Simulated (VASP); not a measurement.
# Ti3Cd (Pm-3m) in VASP: a series of runs

Ti3Cd is run at these levels: r2SCAN; tasks: single point.

Program: VASP 6.6.1. These are calculated values, not measurements. Logs are shortened: lines on timing, memory, paths and dates and some standing lists are left out, and cuts for length are marked.

### 1 The cell of the first run

It takes space group Pm-3m (No. 221, cubic). Conventional cell: a = 4.050 Å, b = 4.050 Å, c = 4.050 Å, α = 90.00°, β = 90.00°, γ = 90.00°. Ti (site symmetry 4/mmm) has 8 Ti at 2.86 Å and 4 Cd at 2.86 Å within 3.8 Å. Cd (site symmetry m-3m) has 12 Ti at 2.86 Å within 3.8 Å.

### 2 Single point, r2SCAN (16.61 Å³/atom)

Contents of POSCAR:

```
Ti3Cd
1.0
    4.0503362390      0.0000000000      0.0000000000
    0.0000000000      4.0503362390      0.0000000000
    0.0000000000      0.0000000000      4.0503362390
Ti Cd
3 1
Direct
    0.0000000000      0.5000000000      0.5000000000
    0.5000000000      0.0000000000      0.5000000000
    0.5000000000      0.5000000000      0.0000000000
    0.0000000000      0.0000000000      0.0000000000
```

Contents of INCAR.step1:

```
PREC = Accurate
ENCUT = 520
ISMEAR = 0
SIGMA = 0.1
LREAL = F
LASPH = T
NELM = 60
NBANDS = 32
GGA = PE
ALGO = Normal
EDIFF = 1E-4
LWAVE = T
LCHARG = F
```

Contents of INCAR.step2:

```
PREC = Accurate
ENCUT = 520
EDIFF = 1E-7
ISMEAR = 0
SIGMA = 0.1
LREAL = F
LASPH = T
NELM = 60
ALGO = Normal
ISIF = 2
LWAVE = F
LCHARG = F
METAGGA = R2SCAN
LMIXTAU = T
NBANDS = 32
ISTART = 1
```

Contents of KPOINTS:

```
regular mesh
0
Gamma
  10 10 10
```

Potentials or basis: VASP PAW PBE potentials, release 64 (Ti_sv, Cd).

Run with:

```console
cat potpaw_PBE.64/Ti_sv/POTCAR potpaw_PBE.64/Cd/POTCAR > POTCAR
cp INCAR.step1 INCAR
mpirun -np 1 vasp_std > vasp.out
cp INCAR.step2 INCAR
mpirun -np 1 vasp_std > vasp.out
```

OUTCAR:

```text
PREC = Accurate
   ENCUT = 520
   EDIFF = 1E-7
   ISMEAR = 0
   LREAL = F
   LASPH = T
   NELM = 60
   ISIF = 2
   METAGGA = R2SCAN
   ISTART = 1

 ion  position               nearest neighbor table
   1  0.000  0.500  0.500-   2 2.86   3 2.86   4 2.86   3 2.86   4 2.86   2 2.86   4 2.86   4 2.86
                             2 2.86   3 2.86   3 2.86   2 2.86
   2  0.500  0.000  0.500-   1 2.86   3 2.86   4 2.86   3 2.86   4 2.86   1 2.86   3 2.86   3 2.86
                             1 2.86   4 2.86   4 2.86   1 2.86
   3  0.500  0.500  0.000-   1 2.86   2 2.86   4 2.86   1 2.86   2 2.86   2 2.86   4 2.86   2 2.86
                             1 2.86   4 2.86   1 2.86   4 2.86
   4  0.000  0.000  0.000-   1 2.86   2 2.86   3 2.86   1 2.86   2 2.86   1 2.86   3 2.86   1 2.86
                             2 2.86   3 2.86   2 2.86   3 2.86

  LATTYP: Found a simple cubic cell.
 ALAT       =     4.0503362390

  Lattice vectors:

 A1 = (   4.0503362390,   0.0000000000,   0.0000000000)
 A2 = (   0.0000000000,   4.0503362390,   0.0000000000)
 A3 = (   0.0000000000,   0.0000000000,   4.0503362390)

Analysis of symmetry for initial positions (statically):
=====================================================================
 Subroutine PRICEL returns:
 Original cell was already a primitive cell.

 Routine SETGRP: Setting up the symmetry group for a
 simple cubic supercell.

 Subroutine GETGRP returns: Found 48 space group operations
 (whereof 48 operations were pure point group operations)
 out of a pool of 48 trial point group operations.

The static configuration has the point symmetry O_h .

Analysis of symmetry for dynamics (positions and initial velocities):
=====================================================================
 Subroutine PRICEL returns:
 Original cell was already a primitive cell.

 Routine SETGRP: Setting up the symmetry group for a
 simple cubic supercell.

 Subroutine GETGRP returns: Found 48 space group operations
 (whereof 48 operations were pure point group operations)
 out of a pool of 48 trial point group operations.

The dynamic configuration has the point symmetry O_h .

 Subroutine INISYM returns: Found 48 space group operations
 (whereof 48 operations are pure point group operations),
 and found     1 'primitive' translations

----------------------------------------------------------------------------------------

                                     Primitive cell

  volume of cell :      66.4467

  direct lattice vectors                    reciprocal lattice vectors
     4.050336239  0.000000000  0.000000000     0.246893083  0.000000000  0.000000000
     0.000000000  4.050336239  0.000000000     0.000000000  0.246893083  0.000000000
     0.000000000  0.000000000  4.050336239     0.000000000  0.000000000  0.246893083

  length of vectors
     4.050336239  4.050336239  4.050336239     0.246893083  0.246893083  0.246893083

  position of ions in fractional coordinates (direct lattice)
     0.000000000  0.500000000  0.500000000
     0.500000000  0.000000000  0.500000000
     0.500000000  0.500000000  0.000000000
     0.000000000  0.000000000  0.000000000

  ion indices of the primitive-cell ions
   primitive index   ion index
                 1           1
                 2           2
                 3           3
                 4           4

----------------------------------------------------------------------------------------

 KPOINTS: regular mesh

Automatic generation of k-mesh.
 Grid dimensions read from file:
 generate k-points for:   10   10   10

 Generating k-lattice:

  Cartesian coordinates                     Fractional coordinates (reciprocal lattice)
     0.024689308  0.000000000  0.000000000     0.100000000  0.000000000  0.000000000
     0.000000000  0.024689308  0.000000000     0.000000000  0.100000000  0.000000000
     0.000000000  0.000000000  0.024689308     0.000000000  0.000000000  0.100000000

  Length of vectors
     0.024689308  0.024689308  0.024689308

  Shift w.r.t. Gamma in fractional coordinates (k-lattice)
     0.000000000  0.000000000  0.000000000

 Subroutine IBZKPT returns following result:
 ===========================================

 Found     56 irreducible k-points:

 Following reciprocal coordinates:
            Coordinates               Weight
  0.000000  0.000000  0.000000      1.000000
  0.100000  0.000000  0.000000      6.000000
  0.200000  0.000000  0.000000      6.000000
  0.300000  0.000000  0.000000      6.000000
  0.400000  0.000000  0.000000      6.000000
  0.500000  0.000000  0.000000      3.000000
[... 16 lines left out ...]
  0.200000  0.100000  0.100000     24.000000
  0.300000  0.100000  0.100000     24.000000
 [... further k-points ...]
   k-points           NKPTS =     56   k-points in BZ     NKDIM =     56   number of bands    NBANDS=     32
   number of dos      NEDOS =    301   number of ions     NIONS =      4
   total plane-waves  NPLWV =  27000
   dimension x,y,z NGX =    30 NGY =   30 NGZ =   30
   dimension x,y,z NGXF=    60 NGYF=   60 NGZF=   60
   ions per type =               3   1
   NGX,Y,Z   is equivalent  to a cutoff of  12.31, 12.31, 12.31 a.u.
   NGXF,Y,Z  is equivalent  to a cutoff of  24.63, 24.63, 24.63 a.u.
 SYSTEM =  unknown system
   PREC   = accura    normal or accurate (medium, high low for compatibility)
   ISTART =      1    job   : 0-new  1-cont  2-samecut
   ICHARG =      0    charge: 1-file 2-atom 10-const
   ISPIN  =      1    spin polarized calculation?
   LNONCOLLINEAR =      F non collinear calculations
   LSORBIT =      F    spin-orbit coupling
   LASPH  =      T    aspherical Exc in radial PAW
   ENCUT  =  520.0 eV  38.22 Ry    6.18 a.u.   7.53  7.53  7.53*2*pi/ulx,y,z
   NELM   =     60;   NELMIN=  2; NELMDL=  0     # of ELM steps
   EDIFF  = 0.1E-06   stopping-criterion for ELM
   LREAL  =      F    real-space projection
   EDIFFG = 0.1E-05   stopping-criterion for IOM
   NSW    =      0    number of steps for IOM
   IBRION =     -1    ionic relax: 0-MD 1-quasi-New 2-CG
   NFREE  =      0    steps in history (QN), initial steepest desc. (CG)
   ISIF   =      2    stress and relaxation
   ISYM   =      2    0-nonsym 1-usesym 2-fastsym
   POTIM  = 0.5000    time-step for ionic-motion
   TEBEG  =    0.0;   TEEND  =   0.0 temperature during run
   PSTRESS=    0.0 pullay stress
   NELECT =      48.0000    total number of electrons
   NUPDOWN=      -1.0000    fix difference up-down
   EMIN   =  10.00;   EMAX   =-10.00  energy-range for DOS
   EFERMI =   0.00;   METHOD = LEGACY
   ISMEAR =     0;   SIGMA  =   0.10  broadening in eV -4-tet -1-fermi 0-gaus
   EFERMI_NEDOS =   21; number of points for ismear=-14 and -15
   IALGO  =     38    algorithm
   IMIX   =      4    mixing-type and parameters
     AMIX     =   0.40;   BMIX     =  1.00
     AMIX_MAG =   1.60;   BMIX_MAG =  1.00
  volume/ion in A,a.u.               =      16.61       112.10
  Fermi-wavevector in a.u.,A,eV,Ry     =   1.468918  2.775852 29.357557  2.157720
  Thomas-Fermi vector in A             =   2.584358
   LORBIT       =      0    0 simple, 1 ext, 2 COOP (PROOUT), +10 PAW based schemes
   METAGGA = R2SCAN    functional components
   LHFCALC =     F    Hartree Fock is set to
   AEXX    =    0.0000 exact exchange contribution
   IVDW    =     0    specifies the selected vdW correction
   LEPSILON=     F    determine dielectric tensor
   LRPA    =     F    only Hartree local field effects (RPA)
 non-spin polarized calculation
 Gauss-broadening in eV      SIGMA  =   0.10
  energy-cutoff  :      520.00
  volume of cell :       66.45
 maximum number of plane-waves:      1808
   NGX = 15   NGY = 15   NGZ = 15

 number of electron      47.9999993 magnetization

 Free energy of the ion-electron system (eV)
  ---------------------------------------------------
  ext. energy  EPLUGINS =         0.00000000
  ---------------------------------------------------
  free energy    TOTEN  =       -58.71219483 eV

  energy without entropy =      -58.69052422  energy(sigma->0) =      -58.70135953

 E-fermi :   7.5410     XC(G=0): -12.8863

 val. band max:        7.5401490027   @ k =   0.4000   0.4000   0.1000
 cond. band min:       7.5664801151   @ k =   0.4000   0.4000   0.3000
 fundamental gap:      0.0263311124
 Fermi energy:         7.5409809220

 k-point     1 :       0.0000    0.0000    0.0000
  band No.  band energies     occupation
      1     -51.4140      2.00000
      2     -51.2609      2.00000
      3     -51.2609      2.00000
      4     -26.8307      2.00000
      5     -26.8307      2.00000
      6     -26.8307      2.00000
[... 24 lines left out ...]
     31      11.0029      0.00000
     32      11.0029      0.00000

 k-point     2 :       0.1000    0.0000    0.0000
  band No.  band energies     occupation
      1     -51.4106      2.00000
      2     -51.2643      2.00000
      3     -51.2609      2.00000
      4     -26.8233      2.00000
      5     -26.8233      2.00000
      6     -26.8203      2.00000
[... 24 lines left out ...]
     31      10.9066      0.00000
     32      10.9966      0.00000

 k-point     3 :       0.2000    0.0000    0.0000
  band No.  band energies     occupation
      1     -51.4011      2.00000
      2     -51.2737      2.00000
      3     -51.2608      2.00000
      4     -26.8023      2.00000
      5     -26.8023      2.00000
      6     -26.7903      2.00000
[... 24 lines left out ...]
     31      10.6127      0.00000
     32      10.9436      0.00000

 k-point     4 :       0.3000    0.0000    0.0000
  band No.  band energies     occupation
      1     -51.3868      2.00000
      2     -51.2879      2.00000
      3     -51.2606      2.00000
      4     -26.7721      2.00000
      5     -26.7721      2.00000
      6     -26.7446      2.00000
[... 24 lines left out ...]
     31      10.1726      0.00000
     32      10.6273      0.00000

 k-point     5 :       0.4000    0.0000    0.0000
  band No.  band energies     occupation
      1     -51.3711      2.00000
      2     -51.3035      2.00000
      3     -51.2605      2.00000
      4     -26.7415      2.00000
      5     -26.7415      2.00000
      6     -26.6940      2.00000
[... 584 lines left out ...]
     31      10.1837      0.00000
     32      10.2064      0.00000

 k-point    22 :       0.1000    0.1000    0.1000
  band No.  band energies     occupation
      1     -51.4042      2.00000
      2     -51.2657      2.00000
      3     -51.2657      2.00000
      4     -26.8356      2.00000
      5     -26.7924      2.00000
      6     -26.7924      2.00000
[... 24 lines left out ...]
     31      10.8272      0.00000
     32      10.8272      0.00000

 k-point    23 :       0.2000    0.1000    0.1000
  band No.  band energies     occupation
      1     -51.3950      2.00000
      2     -51.2748      2.00000
      3     -51.2656      2.00000
      4     -26.8299      2.00000
      5     -26.7736      2.00000
      6     -26.7538      2.00000
[... 24 lines left out ...]
     31      10.7862      0.00000
     32      10.8101      0.00000

 k-point    24 :       0.3000    0.1000    0.1000
  band No.  band energies     occupation
      1     -51.3813      2.00000
      2     -51.2884      2.00000
      3     -51.2654      2.00000
      4     -26.8072      2.00000
      5     -26.7455      2.00000
      6     -26.7160      2.00000
[... 24 lines left out ...]
     31      10.5415      0.00000
     32      10.5465      0.00000

 [... further k-points ...]
[... 5 lines left out ...]
  --------------------------------------------------------------------------------------
  -------------------------------------------------------------------------------------
  Total        3.4863677      3.4863677      3.4863677     -0.0000000      0.0000000     -0.0000000
  in kB       84.0640949     84.0640949     84.0640949     -0.0000000      0.0000000     -0.0000000
  external PRESSURE =      84.0640949 kB  Pullay stress =       0.0000000 kB

 VOLUME and BASIS-vectors are now :
 -----------------------------------------------------------------------------
  energy-cutoff  :      520.00
  volume of cell :       66.45
      direct lattice vectors                 reciprocal lattice vectors
     4.050336239  0.000000000  0.000000000     0.246893083  0.000000000  0.000000000
     0.000000000  4.050336239  0.000000000     0.000000000  0.246893083  0.000000000
     0.000000000  0.000000000  4.050336239     0.000000000  0.000000000  0.246893083

 POSITION                                       TOTAL-FORCE (eV/Angst)
 -----------------------------------------------------------------------------------
      0.00000      2.02517      2.02517         0.000000      0.000000      0.000000
      2.02517      0.00000      2.02517         0.000000      0.000000      0.000000
      2.02517      2.02517      0.00000         0.000000      0.000000      0.000000
      0.00000      0.00000      0.00000         0.000000      0.000000      0.000000
 -----------------------------------------------------------------------------------
    total drift:                                0.000000      0.000000     -0.000000

  FREE ENERGIE OF THE ION-ELECTRON SYSTEM (eV)
  ---------------------------------------------------
  free  energy   TOTEN  =       -58.7121948309 eV

  energy  without entropy=      -58.6905242246  energy(sigma->0) =      -58.70135953
```

Wall time 3.3 min (1 thread of Intel Xeon 6975P-C (Granite Rapids), shared host); peak memory 0.24 GiB.

Results:

```
Free energy            : -58.7122 eV
Pressure               : 8.4 GPa
Band gap on the k mesh : zero (bands 24 and 25 overlap by 0.62 eV)
```

Levels at points of the mesh, in eV from the Fermi level:
| k point | band 22 | band 23 | band 24 | band 25 | band 26 | band 27 |
| --- | --- | --- | --- | --- | --- | --- |
| (0.00, 0.00, 0.00) | -0.81 | -0.74 | -0.74 | 1.91 | 1.91 | 1.91 |
| (0.50, 0.00, 0.00) | -0.97 | -0.65 | 0.47 | 0.74 | 0.74 | 1.25 |
| (0.50, 0.50, 0.00) | -1.09 | -0.38 | -0.07 | -0.07 | 1.00 | 1.00 |
| (0.50, 0.50, 0.50) | -0.66 | -0.66 | -0.66 | 0.69 | 0.88 | 0.88 |

Caveat: the cell stands under pressure; the PAW data sets were made with another functional, which shifts forces and pressure a little.

### 3 Single point, r2SCAN (17.14 Å³/atom)

This run uses another cell than the first one, of 17.14 Å³/atom.

Contents of POSCAR:

```
Ti3Cd
1.0
    4.0929744906      0.0000000000      0.0000000000
    0.0000000000      4.0929744906      0.0000000000
    0.0000000000      0.0000000000      4.0929744906
Ti Cd
3 1
Direct
    0.0000000000      0.5000000000      0.5000000000
    0.5000000000      0.0000000000      0.5000000000
    0.5000000000      0.5000000000      0.0000000000
    0.0000000000      0.0000000000      0.0000000000
```

Contents of INCAR.step1:

```
  ALGO = Normal
  EDIFF = 1E-4
  ENCUT = 520
  GGA = PE
  ISMEAR = 0
  LASPH = True
  LCHARG = False
  LREAL = False
  LWAVE = True
  NBANDS = 32
  NELM = 60
  PREC = Accurate
  SIGMA = 0.1
```

Contents of INCAR.step2:

```
  ALGO = Normal
  EDIFF = 1E-6
  ENCUT = 520
  ISIF = 2
  ISMEAR = 0
  ISTART = 1
  LASPH = True
  LCHARG = False
  LMIXTAU = True
  LREAL = False
  LWAVE = False
  METAGGA = R2SCAN
  NBANDS = 32
  NELM = 60
  PREC = Accurate
  SIGMA = 0.1
```

Contents of KPOINTS:

```
k-points
0
Gamma
  10 10 10
```

Potentials or basis: VASP PAW PBE potentials, release 64 (Ti_sv, Cd).

Run with:

```console
cat potpaw_PBE.64/Ti_sv/POTCAR potpaw_PBE.64/Cd/POTCAR > POTCAR
cp INCAR.step1 INCAR
mpirun -np 1 vasp_std > vasp.out
cp INCAR.step2 INCAR
mpirun -np 1 vasp_std > vasp.out
```

Run time: 3.2 min. Hardware: 1 thread of Intel Xeon 6975P-C (Granite Rapids), shared host; peak memory 0.24 GiB.

Results (log left out):

```
Free energy            : -58.7957 eV
Pressure               : 4.2 GPa
Band gap on the k mesh : zero (bands 24 and 25 overlap by 0.61 eV)
```

Levels at points of the mesh, in eV from the Fermi level:
| k point | band 22 | band 23 | band 24 | band 25 | band 26 | band 27 |
| --- | --- | --- | --- | --- | --- | --- |
| (0.00, 0.00, 0.00) | -0.78 | -0.73 | -0.73 | 1.82 | 1.82 | 1.82 |
| (0.50, 0.00, 0.00) | -0.93 | -0.61 | 0.44 | 0.71 | 0.71 | 1.22 |
| (0.50, 0.50, 0.00) | -1.04 | -0.37 | -0.04 | -0.04 | 0.96 | 0.96 |
| (0.50, 0.50, 0.50) | -0.68 | -0.68 | -0.68 | 0.60 | 0.86 | 0.86 |

Caveat: the cell stands under pressure; the PAW data sets were made with another functional, which shifts forces and pressure a little.
